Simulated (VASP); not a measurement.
# LaIn (Pm-3m) in VASP: a series of runs, part 2 of 2

VASP 6.6.1.

### 4 Single point, PBEsol+D3(BJ)

File INCAR:

```
PREC = Accurate ; ENCUT = 520
EDIFF = 1E-6 ; ISMEAR = 0
SIGMA = 0.1 ; LREAL = False
LASPH = True ; NELM = 60
ALGO = Normal ; ISIF = 2
LWAVE = False ; LCHARG = False
GGA = PS ; IVDW = 12
NBANDS = 19
```

File KPOINTS:

```
Automatic mesh
0
Gamma
  7 7 7
```

File POSCAR:

```
LaIn
1.0
    3.9540772400      0.0000000000      0.0000000000
    0.0000000000      3.9540772400      0.0000000000
    0.0000000000      0.0000000000      3.9540772400
La In
1 1
Direct
    0.5000000000      0.5000000000      0.5000000000
    0.0000000000      0.0000000000      0.0000000000
```

Command:

```bash
> cat potpaw_PBE.64/La/POTCAR potpaw_PBE.64/In_d/POTCAR > POTCAR
> mpirun -np 1 vasp_std > vasp.out
```

It took 23 s on 1 thread of AMD EPYC 7R13 (Zen 3), shared host; peak memory 0.17 GiB.

It converged, with:

| Property | Result |
| --- | --- |
| Free energy | -10.2469 eV |
| Pressure | -4.6 GPa |
| Band gap on the k mesh | none (metal or under the smearing width) |
| Dispersion energy per atom | -0.441 eV |

Levels at points of the mesh, in eV from the Fermi level:
| k point | band 8 | band 9 | band 10 | band 11 | band 12 | band 13 | band 14 | band 15 | band 16 | band 17 |
| --- | --- | --- | --- | --- | --- | --- | --- | --- | --- | --- |
| (0.00, 0.00, 0.00) | -14.05 | -14.05 | -6.94 | -0.44 | -0.44 | 1.48 | 1.48 | 1.48 | 1.81 | 1.81 |

Caveat: three body term missing; the PAW data sets were made with another functional, which shifts forces and pressure a little; pairwise dispersion overbinds metals, which lowers pressure and volume. The run has no spin-orbit coupling, so splittings on La are missing.

### 5 Single point, PBEsol+D3(BJ)

File INCAR:

```
SYSTEM = LaIn
PREC = Accurate
ENCUT = 520
EDIFF = 1E-7
ISMEAR = 0
SIGMA = 0.05
LREAL = .False.
LASPH = .True.
NELM = 100
ALGO = Normal
ISIF = 2
LWAVE = .False.
LCHARG = .False.
GGA = PS
IVDW = 12
NBANDS = 19
```

File KPOINTS:

```
Automatic mesh
0
Gamma
  7 7 7
  0 0 0
```

POSCAR is that of step 4.

Potentials or basis: VASP PAW PBE potentials, release 64 (La, In_d).

Command:

```bash
> cat potpaw_PBE.64/La/POTCAR potpaw_PBE.64/In_d/POTCAR > POTCAR
> mpirun -np 1 vasp_std > vasp.out
```

OUTCAR:

```text
SYSTEM = LaIn
   PREC = Accurate
   ENCUT = 520
   EDIFF = 1E-7
   ISMEAR = 0
   LREAL = .False.
   LASPH = .True.
   NELM = 100
   ISIF = 2
   GGA = PS
   IVDW = 12
 IVDW          = 12

 ion  position               nearest neighbor table
   1  0.500  0.500  0.500-   2 3.42   2 3.42   2 3.42   2 3.42   2 3.42   2 3.42   2 3.42   2 3.42

   2  0.000  0.000  0.000-   1 3.42   1 3.42   1 3.42   1 3.42   1 3.42   1 3.42   1 3.42   1 3.42

  LATTYP: Found a simple cubic cell.
 ALAT       =     3.9540772400

  Lattice vectors:

 A1 = (   3.9540772400,   0.0000000000,   0.0000000000)
 A2 = (   0.0000000000,   3.9540772400,   0.0000000000)
 A3 = (   0.0000000000,   0.0000000000,   3.9540772400)

Analysis of symmetry for initial positions (statically):
=====================================================================
 Subroutine PRICEL returns:
 Original cell was already a primitive cell.

 Routine SETGRP: Setting up the symmetry group for a
 simple cubic supercell.

 Subroutine GETGRP returns: Found 48 space group operations
 (whereof 48 operations were pure point group operations)
 out of a pool of 48 trial point group operations.

The static configuration has the point symmetry O_h .

Analysis of symmetry for dynamics (positions and initial velocities):
=====================================================================
 Subroutine PRICEL returns:
 Original cell was already a primitive cell.

 Routine SETGRP: Setting up the symmetry group for a
 simple cubic supercell.

 Subroutine GETGRP returns: Found 48 space group operations
 (whereof 48 operations were pure point group operations)
 out of a pool of 48 trial point group operations.

The dynamic configuration has the point symmetry O_h .

 Subroutine INISYM returns: Found 48 space group operations
 (whereof 48 operations are pure point group operations),
 and found     1 'primitive' translations

----------------------------------------------------------------------------------------

                                     Primitive cell

  volume of cell :      61.8209

  direct lattice vectors                    reciprocal lattice vectors
     3.954077240  0.000000000  0.000000000     0.252903507  0.000000000  0.000000000
     0.000000000  3.954077240  0.000000000     0.000000000  0.252903507  0.000000000
     0.000000000  0.000000000  3.954077240     0.000000000  0.000000000  0.252903507

  length of vectors
     3.954077240  3.954077240  3.954077240     0.252903507  0.252903507  0.252903507

  position of ions in fractional coordinates (direct lattice)
     0.500000000  0.500000000  0.500000000
     0.000000000  0.000000000  0.000000000

  ion indices of the primitive-cell ions
   primitive index   ion index
                 1           1
                 2           2

----------------------------------------------------------------------------------------

 KPOINTS: Automatic mesh

Automatic generation of k-mesh.
 Grid dimensions read from file:
 generate k-points for:    7    7    7

 Generating k-lattice:

  Cartesian coordinates                     Fractional coordinates (reciprocal lattice)
     0.036129072  0.000000000  0.000000000     0.142857143  0.000000000  0.000000000
     0.000000000  0.036129072  0.000000000     0.000000000  0.142857143  0.000000000
     0.000000000  0.000000000  0.036129072     0.000000000  0.000000000  0.142857143

  Length of vectors
     0.036129072  0.036129072  0.036129072

  Shift w.r.t. Gamma in fractional coordinates (k-lattice)
     0.000000000  0.000000000  0.000000000

 Subroutine IBZKPT returns following result:
 ===========================================

 Found     20 irreducible k-points:

 Following reciprocal coordinates:
            Coordinates               Weight
  0.000000  0.000000  0.000000      1.000000
  0.142857  0.000000  0.000000      6.000000
  0.285714  0.000000  0.000000      6.000000
  0.428571  0.000000  0.000000      6.000000
  0.142857  0.142857  0.000000     12.000000
  0.285714  0.142857  0.000000     24.000000
[... 12 lines left out ...]
  0.428571  0.428571  0.285714     24.000000
  0.428571  0.428571  0.428571      8.000000
   k-points           NKPTS =     20   k-points in BZ     NKDIM =     20   number of bands    NBANDS=     19
   number of dos      NEDOS =    301   number of ions     NIONS =      2
   total plane-waves  NPLWV =  27000
   dimension x,y,z NGX =    30 NGY =   30 NGZ =   30
   dimension x,y,z NGXF=    60 NGYF=   60 NGZF=   60
   ions per type =               1   1
   NGX,Y,Z   is equivalent  to a cutoff of  12.61, 12.61, 12.61 a.u.
   NGXF,Y,Z  is equivalent  to a cutoff of  25.23, 25.23, 25.23 a.u.
 SYSTEM =  LaIn
   PREC   = accura    normal or accurate (medium, high low for compatibility)
   ISTART =      0    job   : 0-new  1-cont  2-samecut
   ICHARG =      2    charge: 1-file 2-atom 10-const
   ISPIN  =      1    spin polarized calculation?
   LNONCOLLINEAR =      F non collinear calculations
   LSORBIT =      F    spin-orbit coupling
   LASPH  =      T    aspherical Exc in radial PAW
   ENCUT  =  520.0 eV  38.22 Ry    6.18 a.u.   7.35  7.35  7.35*2*pi/ulx,y,z
   NELM   =    100;   NELMIN=  2; NELMDL= -5     # of ELM steps
   EDIFF  = 0.1E-06   stopping-criterion for ELM
   LREAL  =      F    real-space projection
   EDIFFG = 0.1E-05   stopping-criterion for IOM
   NSW    =      0    number of steps for IOM
   IBRION =     -1    ionic relax: 0-MD 1-quasi-New 2-CG
   NFREE  =      0    steps in history (QN), initial steepest desc. (CG)
   ISIF   =      2    stress and relaxation
   ISYM   =      2    0-nonsym 1-usesym 2-fastsym
   POTIM  = 0.5000    time-step for ionic-motion
   TEBEG  =    0.0;   TEEND  =   0.0 temperature during run
   PSTRESS=    0.0 pullay stress
   NELECT =      24.0000    total number of electrons
   NUPDOWN=      -1.0000    fix difference up-down
   EMIN   =  10.00;   EMAX   =-10.00  energy-range for DOS
   EFERMI =   0.00;   METHOD = LEGACY
   ISMEAR =     0;   SIGMA  =   0.05  broadening in eV -4-tet -1-fermi 0-gaus
   EFERMI_NEDOS =   21; number of points for ismear=-14 and -15
   IALGO  =     38    algorithm
   IMIX   =      4    mixing-type and parameters
     AMIX     =   0.40;   BMIX     =  1.00
     AMIX_MAG =   1.60;   BMIX_MAG =  1.00
  volume/ion in A,a.u.               =      30.91       208.59
  Fermi-wavevector in a.u.,A,eV,Ry     =   1.194263  2.256830 19.405512  1.426265
  Thomas-Fermi vector in A             =   2.330258
   LORBIT       =      0    0 simple, 1 ext, 2 COOP (PROOUT), +10 PAW based schemes
   GGA     = PS    functional components
   LHFCALC =     F    Hartree Fock is set to
   AEXX    =    0.0000 exact exchange contribution
   IVDW    =    12    specifies the selected vdW correction
   LEPSILON=     F    determine dielectric tensor
   LRPA    =     F    only Hartree local field effects (RPA)
 non-spin polarized calculation
 Gauss-broadening in eV      SIGMA  =   0.05
  energy-cutoff  :      520.00
  volume of cell :       61.82
 maximum number of plane-waves:      1743
 NGX is ok and might be reduce to    30
   NGX = 15   NGY = 15   NGZ = 15

 number of electron      24.0000016 magnetization

 Free energy of the ion-electron system (eV)
  ---------------------------------------------------
  ext. energy  EPLUGINS =         0.00000000
  ---------------------------------------------------
  free energy    TOTEN  =        -9.36327241 eV

  energy without entropy =       -9.36149007  energy(sigma->0) =       -9.36238124

 E-fermi :   7.7214     XC(G=0): -10.0830

 val. band max:        7.6883447619   @ k =   0.4286   0.4286   0.2857
 cond. band min:       7.7345913131   @ k =   0.4286   0.0000   0.0000
 fundamental gap:      0.0462465512
 Fermi energy:         7.7213842594

 k-point     1 :       0.0000    0.0000    0.0000
  band No.  band energies     occupation
      1     -25.1750      2.00000
      2      -8.6616      2.00000
      3      -8.6616      2.00000
      4      -8.6616      2.00000
      5      -6.3483      2.00000
      6      -6.3483      2.00000
[... 11 lines left out ...]
     18       9.5366      0.00000
     19       9.7270      0.00000
[... 397 lines left out ...]
 k-point    20 :       0.4286    0.4286    0.4286
  band No.  band energies     occupation
      1     -25.0732      2.00000
      2      -9.0694      2.00000
      3      -9.0694      2.00000
      4      -9.0627      2.00000
      5      -6.2743      2.00000
      6      -6.2539      2.00000
[... 11 lines left out ...]
     18       9.7810      0.00000
     19       9.7810      0.00000

------------------------ aborting loop because EDIFF is reached ----------------------------------------

 Edisp (eV)   -0.88118

 E8    (eV) :    -0.6662

  FORCE on cell =-STRESS in cart. coord.  units (eV):
  Direction    XX          YY          ZZ          XY          YZ          ZX
  --------------------------------------------------------------------------------------
  -------------------------------------------------------------------------------------
  Total      -1.77459    -1.77459    -1.77459    -0.00000    -0.00000     0.00000
  in kB     -45.99100   -45.99100   -45.99100    -0.00000    -0.00000     0.00000
  external pressure =      -45.99 kB  Pullay stress =        0.00 kB

 VOLUME and BASIS-vectors are now :
 -----------------------------------------------------------------------------
  energy-cutoff  :      520.00
  volume of cell :       61.82
      direct lattice vectors                 reciprocal lattice vectors
     3.954077240  0.000000000  0.000000000     0.252903507  0.000000000  0.000000000
     0.000000000  3.954077240  0.000000000     0.000000000  0.252903507  0.000000000
     0.000000000  0.000000000  3.954077240     0.000000000  0.000000000  0.252903507

 POSITION                                       TOTAL-FORCE (eV/Angst)
 -----------------------------------------------------------------------------------
      1.97704      1.97704      1.97704         0.000000      0.000000      0.000000
      0.00000      0.00000      0.00000         0.000000      0.000000      0.000000
 -----------------------------------------------------------------------------------
    total drift:                               -0.000000     -0.000000     -0.000000

  FREE ENERGIE OF THE ION-ELECTRON SYSTEM (eV)
  ---------------------------------------------------
  free  energy   TOTEN  =       -10.2444538439 eV

  energy  without entropy=      -10.2426715005  energy(sigma->0) =      -10.24356267
```

stdout:

```text
POSCAR found type information on POSCAR LaIn
 POSCAR found :  2 types and       2 ions
 scaLAPACK will be used
 -----------------------------------------------------------------------------
|                                                                             |
|                                                                             |
|     You enforced a specific xc type in the INCAR file but a different       |
|     I HOPE YOU KNOW WHAT YOU ARE DOING!                                     |
|                                                                             |
 -----------------------------------------------------------------------------

 LDA part: xc-table for (Slater+PW92), standard interpolation
 POSCAR, INCAR and KPOINTS ok, starting setup
 FFT: planning ... GRIDC
 FFT: planning ... GRID_SOFT
 FFT: planning ... GRID
 WAVECAR not read
 entering main loop
```

Run time: 24 s. Hardware: 1 thread of AMD EPYC 7R13 (Zen 3), shared host; peak memory 0.17 GiB.

Results:

| Property | Result |
| --- | --- |
| Free energy | -10.2445 eV |
| Pressure | -4.6 GPa |
| Band gap on the k mesh | none (metal or under the smearing width) |
| Dispersion energy per atom | -0.441 eV |

Caveat: three body term missing; the PAW data sets were made with another functional, which shifts forces and pressure a little; pairwise dispersion overbinds metals, which lowers pressure and volume. Spin-orbit coupling is left out, which matters for the levels of La.

### 6 Single point, PBEsol+D3(BJ)

INCAR: that of step 5 with these lines changed.

```diff
@@ -5,3 +5,3 @@
 ISMEAR = 0
-SIGMA = 0.05
+SIGMA = 0.025
 LREAL = .False.
```

KPOINTS is that of step 5.

POSCAR is that of step 5.

Potentials or basis: VASP PAW PBE potentials, release 64 (La, In_d).

Command:

```bash
> cat potpaw_PBE.64/La/POTCAR potpaw_PBE.64/In_d/POTCAR > POTCAR
> mpirun -np 1 vasp_std > vasp.out
```

Wall time 26 s (1 thread of AMD EPYC 7R13 (Zen 3), shared host); peak memory 0.17 GiB.

The run converged. Its results:

```yaml
Free_energy: -10.2437 eV
Pressure: -4.6 GPa
Band_gap_on_the_k_mesh: none (metal or under the smearing width)
Dispersion_energy_per_atom: -0.441 eV
```

Levels at points of the mesh, in eV from the Fermi level:
| k point | band 10 | band 11 | band 12 | band 13 | band 14 | band 15 |
| --- | --- | --- | --- | --- | --- | --- |
| (0.00, 0.00, 0.00) | -6.92 | -0.43 | -0.43 | 1.50 | 1.50 | 1.50 |

Caveat: three body term missing; the PAW data sets were made with another functional, which shifts forces and pressure a little; pairwise dispersion overbinds metals, which lowers pressure and volume.

### 7 Overview

| smearing | gap on the mesh (eV) | pressure (GPa) |
| --- | --- | --- |
| gaussian 0.25 eV | none | -4.6 |
| gaussian 0.15 eV | none | -4.7 |
| gaussian 0.1 eV | none | -4.6 |
| gaussian 0.05 eV | none | -4.6 |
| gaussian 0.025 eV | none | -4.6 |

Alike in all rows: task single point; level PBEsol+D3(BJ); potentials or basis VASP PAW PBE potentials, release 64 (La, In_d); no spin polarisation; cell as given; k mesh 7 × 7 × 7; cutoff (eV) 520.

Every run on the cell as given and a fine mesh finds a metal.

Caveats: three body term missing; the PAW data sets were made with another functional, which shifts forces and pressure a little; pairwise dispersion overbinds metals, which lowers pressure and volume.

Absolute energies hang on the potentials; compare differences alone.
